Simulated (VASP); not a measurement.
# Li2Ti3ZnO8 (R3m) in VASP: electric field gradients with r2SCAN

Aim: the electric field gradients of Li2Ti3ZnO8 with r2SCAN.

Program: VASP 6.6.1. These are calculated values, not measurements. Logs are shortened: lines on timing, memory, paths and dates and some standing lists are left out, and cuts for length are marked.

## (1) The cell of the first run

The structure is trigonal, space group R3m (No. 160). The conventional cell has a = 5.984 Å, b = 5.984 Å, c = 14.585 Å, α = 90.00°, β = 90.00°, γ = 120.00°. Li (site symmetry 3m) has 6 O at 2.09 to 2.12 Å within 2.8 Å. Li (site symmetry 3m) has 4 O at 2.02 Å within 2.7 Å. Ti (site symmetry m) has 6 O at 1.92 to 2.06 Å within 2.5 Å. Zn (site symmetry 3m) has 4 O at 1.98 to 2.05 Å within 2.6 Å. Within 2.7 Å of O (site symmetry 3m) lie 1 Zn at 2.05 Å and 3 Ti at 2.06 Å and 3 O at 2.68 Å. O (site symmetry m) has 1 Zn at 1.98 Å and 2 Ti at 2.00 Å and 1 Li at 2.09 Å within 2.6 Å. Within 2.7 Å of O (site symmetry 3m) lie 3 Ti at 2.02 Å and 1 Li at 2.02 Å and 3 O at 2.62 Å. Within 2.5 Å of O (site symmetry m) lie 2 Ti at 1.92 Å and 2 Li at 2.02 to 2.12 Å.

## (2) Electric field gradients, r2SCAN

Input file POSCAR:

```
Li2Ti3ZnO8
1.0
    2.9918190126      1.7273275123      4.8617478493
   -2.9918190126      1.7273275123      4.8617478493
    0.0000000000     -3.4546550246      4.8617478493
Li Ti Zn O
2 3 1 8
Direct
    0.6256250000      0.6256250000      0.6256250000
    0.2458040000      0.2458040000      0.2458040000
    0.6232960000      0.1319980000      0.6232960000
    0.1319980000      0.6232960000      0.6232960000
    0.6232960000      0.6232960000      0.1319980000
    0.0076820000      0.0076820000      0.0076820000
    0.8670160000      0.8670160000      0.8670160000
    0.8716890000      0.4125450000      0.8716890000
    0.4125450000      0.8716890000      0.8716890000
    0.8716890000      0.8716890000      0.4125450000
    0.3845760000      0.3845760000      0.3845760000
    0.3760720000      0.8326410000      0.3760720000
    0.8326410000      0.3760720000      0.3760720000
    0.3760720000      0.3760720000      0.8326410000
```

Input file INCAR.step1:

```
PREC = Accurate
ENCUT = 520
ISMEAR = -1
SIGMA = 0.02
LREAL = F
LASPH = T
NELM = 100
NBANDS = 64
GGA = PE
ALGO = Normal
EDIFF = 1E-4
LWAVE = T
LCHARG = F
```

Input file INCAR.step2:

```
PREC = Accurate
ENCUT = 520
EDIFF = 1E-8
ISMEAR = -1
SIGMA = 0.02
LREAL = F
LASPH = T
NELM = 100
ALGO = Normal
ISIF = 2
LWAVE = F
LCHARG = F
METAGGA = R2SCAN
LMIXTAU = T
LEFG = T
NBANDS = 64
ISTART = 1
```

Input file KPOINTS:

```
regular mesh
0
Gamma
  5 5 5
```

Potentials or basis: VASP PAW PBE potentials, release 64 (Li_sv, Ti_sv, Zn, O).

The run is started by

```sh
cat potpaw_PBE.64/Li_sv/POTCAR potpaw_PBE.64/Ti_sv/POTCAR potpaw_PBE.64/Zn/POTCAR potpaw_PBE.64/O/POTCAR > POTCAR
cp INCAR.step1 INCAR
mpirun -np 1 vasp_std > vasp.out
cp INCAR.step2 INCAR
mpirun -np 1 vasp_std > vasp.out
```

OUTCAR:

```text
PREC = Accurate
   ENCUT = 520
   EDIFF = 1E-8
   ISMEAR = -1
   LREAL = F
   LASPH = T
   NELM = 100
   ISIF = 2
   METAGGA = R2SCAN
   ISTART = 1

 ion  position               nearest neighbor table
   1  0.626  0.626  0.626-   8 2.09   9 2.09  10 2.09  12 2.12  13 2.12  14 2.12
   2  0.246  0.246  0.246-  12 2.02  13 2.02  14 2.02  11 2.02
   3  0.623  0.132  0.623-  14 1.92  13 1.92  10 2.00   9 2.00  11 2.02   7 2.06
   4  0.132  0.623  0.623-  14 1.92  12 1.92  10 2.00   8 2.00  11 2.02   7 2.06
   5  0.623  0.623  0.132-  12 1.92  13 1.92   8 2.00   9 2.00  11 2.02   7 2.06
   6  0.008  0.008  0.008-   8 1.98   9 1.98  10 1.98   7 2.05
   7  0.867  0.867  0.867-   6 2.05   4 2.06   3 2.06   5 2.06
   8  0.872  0.413  0.872-   6 1.98   5 2.00   4 2.00   1 2.09
   9  0.413  0.872  0.872-   6 1.98   5 2.00   3 2.00   1 2.09
  10  0.872  0.872  0.413-   6 1.98   4 2.00   3 2.00   1 2.09
  11  0.385  0.385  0.385-   3 2.02   4 2.02   5 2.02   2 2.02
  12  0.376  0.833  0.376-   5 1.92   4 1.92   2 2.02   1 2.12
  13  0.833  0.376  0.376-   5 1.92   3 1.92   2 2.02   1 2.12
  14  0.376  0.376  0.833-   3 1.92   4 1.92   2 2.02   1 2.12

  LATTYP: Found a trigonal (rhomboedric) cell.
 ALAT       =     5.9641624298
 COS(alpha) =     0.4967292317

  Lattice vectors:

 A1 = (   2.9918190126,   1.7273275123,   4.8617478493)
 A2 = (  -2.9918190126,   1.7273275123,   4.8617478493)
 A3 = (   0.0000000000,  -3.4546550246,   4.8617478493)

Analysis of symmetry for initial positions (statically):
=====================================================================
 Subroutine PRICEL returns:
 Original cell was already a primitive cell.

 Routine SETGRP: Setting up the symmetry group for a
 trigonal (rhombohedral) supercell.

 Subroutine GETGRP returns: Found  6 space group operations
 (whereof  6 operations were pure point group operations)
 out of a pool of 12 trial point group operations.

The static configuration has the point symmetry C_3v.

Analysis of symmetry for dynamics (positions and initial velocities):
=====================================================================
 Subroutine PRICEL returns:
 Original cell was already a primitive cell.

 Routine SETGRP: Setting up the symmetry group for a
 trigonal (rhombohedral) supercell.

 Subroutine GETGRP returns: Found  6 space group operations
 (whereof  6 operations were pure point group operations)
 out of a pool of 12 trial point group operations.
[... 1450 lines left out ...]
      0.00000      0.00000      9.12489         0.000000     -0.000000      0.012363
      0.00000      0.00000      3.58511         0.000000     -0.000000     -0.106479
      1.46987     -0.84863      6.70236        -0.010231      0.005907      0.006062
     -1.46987     -0.84863      6.70236         0.010231      0.005907      0.006062
      0.00000      1.69727      6.70236         0.000000     -0.011814      0.006062
      0.00000      0.00000      0.11204         0.000000     -0.000000      0.115779
      0.00000      0.00000     12.64564         0.000000     -0.000000     -0.146124
      1.37368     -0.79309     10.48155        -0.043372      0.025041      0.123737
     -1.37368     -0.79309     10.48155         0.043372      0.025041      0.123737
      0.00000      1.58618     10.48155         0.000000     -0.050082      0.123737
      0.00000      0.00000      5.60913         0.000000     -0.000000      0.265978
     -1.36597      0.78864      7.70483         0.081865     -0.047265     -0.176971
      1.36597      0.78864      7.70483        -0.081865     -0.047265     -0.176971
      0.00000     -1.57729      7.70483         0.000000      0.094529     -0.176971
 -----------------------------------------------------------------------------------
    total drift:                               -0.000000      0.000001      0.055593

  FREE ENERGIE OF THE ION-ELECTRON SYSTEM (eV)
  ---------------------------------------------------
  free  energy   TOTEN  =      -140.8629655177 eV

  energy  without entropy=     -140.8629655177  energy(sigma->0) =     -140.86296552

 Electric field gradients (V/A^2)
---------------------------------------------------------------------
 ion       V_xx      V_yy      V_zz      V_xy      V_xz      V_yz
---------------------------------------------------------------------
   1      -0.267    -0.267     0.533    -0.000     0.000    -0.000
   2       0.003     0.003    -0.007     0.000     0.000     0.000
   3      -2.361   -17.572    19.933   -13.173    35.552   -20.526
   4      -2.361   -17.572    19.933    13.173   -35.552   -20.526
   5     -25.178     5.244    19.933    -0.000    -0.000    41.052
   6     -10.434   -10.434    20.867    -0.000    -0.000     0.000
   7     -12.914   -12.914    25.829     0.000    -0.000    -0.000
   8      10.593     1.628   -12.220    -7.764   -32.463    18.742
   9      10.593     1.628   -12.220     7.764    32.463    18.742
  10      -2.855    15.076   -12.220     0.000     0.000   -37.485
  11       4.526     4.526    -9.052     0.000    -0.000    -0.000
  12      -9.226     2.476     6.750    10.134   -12.657     7.307
  13      -9.226     2.476     6.750   -10.134    12.657     7.307
  14       8.326   -15.077     6.750     0.000    -0.000   -14.615
---------------------------------------------------------------------

 Electric field gradients after diagonalization (V/A^2)
 (convention: |V_zz| > |V_xx| > |V_yy|)
----------------------------------------------------------------------
 ion       V_xx      V_yy      V_zz     asymmetry (V_yy - V_xx)/ V_zz
----------------------------------------------------------------------
   1      -0.267    -0.267     0.533       0.000
   2       0.003     0.003    -0.007       0.000
   3     -29.115   -25.178    54.293       0.073
   4     -29.115   -25.178    54.293       0.073
   5     -29.115   -25.178    54.293       0.073
   6     -10.434   -10.434    20.867       0.000
   7     -12.914   -12.914    25.829       0.000
   8     -38.465    -2.855    41.320       0.862
   9     -38.465    -2.855    41.320       0.862
  10     -38.465    -2.855    41.320       0.862
  11       4.526     4.526    -9.052       0.000
  12      14.077     8.326   -22.403       0.257
  13      14.077     8.326   -22.403       0.257
  14      14.077     8.326   -22.403       0.257
----------------------------------------------------------------------

           NMR quadrupolar parameters

 Cq : quadrupolar parameter    Cq=e*Q*V_zz/h
 eta: asymmetry parameters     (V_yy - V_xx)/ V_zz
 Q  : nuclear electric quadrupole moment in mb (millibarn)
----------------------------------------------------------------------
 ion       Cq(MHz)       eta       Q (mb)
----------------------------------------------------------------------
   1       0.001       0.000       1.000
   2      -0.000       0.000       1.000
   3       0.131       0.073       1.000
   4       0.131       0.073       1.000
   5       0.131       0.073       1.000
   6       0.050       0.000       1.000
   7       0.062       0.000       1.000
   8       0.100       0.862       1.000
   9       0.100       0.862       1.000
  10       0.100       0.862       1.000
  11      -0.022       0.000       1.000
  12      -0.054       0.257       1.000
  13      -0.054       0.257       1.000
  14      -0.054       0.257       1.000
----------------------------------------------------------------------
```

Run time: 35 min. Hardware: 1 thread of AMD EPYC 7R13 (Zen 3), shared host; peak memory 0.44 GiB.

Results:

* Free energy: -140.8630 eV
* Largest force: 0.266 eV/Å
* Band gap on the k mesh: 2.80 eV, indirect (least direct gap 2.82 eV)

Forces on the atoms (eV/Å):
```
Li   0.000  0.000  0.012
Li   0.000  0.000 -0.106
Ti  -0.010  0.006  0.006
Ti   0.010  0.006  0.006
Ti   0.000 -0.012  0.006
Zn   0.000  0.000  0.116
O    0.000  0.000 -0.146
O   -0.043  0.025  0.124
O    0.043  0.025  0.124
O    0.000 -0.050  0.124
O    0.000  0.000  0.266
O    0.082 -0.047 -0.177
O   -0.082 -0.047 -0.177
O    0.000  0.095 -0.177
```

Electric field gradients, principal values (V/Å²):
```csv
atom,least,middle,greatest (by size)
1 Li,-0.267,-0.267,0.533
2 Li,0.003,0.003,-0.007
3 Ti,-25.178,-29.115,54.293
4 Ti,-25.178,-29.115,54.293
5 Ti,-25.178,-29.115,54.293
6 Zn,-10.434,-10.434,20.867
7 O,-12.914,-12.914,25.829
8 O,-2.855,-38.465,41.320
9 O,-2.855,-38.465,41.320
10 O,-2.855,-38.465,41.320
11 O,4.526,4.526,-9.052
12 O,8.326,14.077,-22.403
13 O,8.326,14.077,-22.403
14 O,8.326,14.077,-22.403
```

Caveat: without QUAD_EFG the Cq values of the log hold for a quadrupole moment of 1 mb, not for the nuclei; the PAW data sets were made with another functional, which shifts forces and pressure a little. r2SCAN opens gaps a little over a GGA but as a rule still falls short of measured ones.
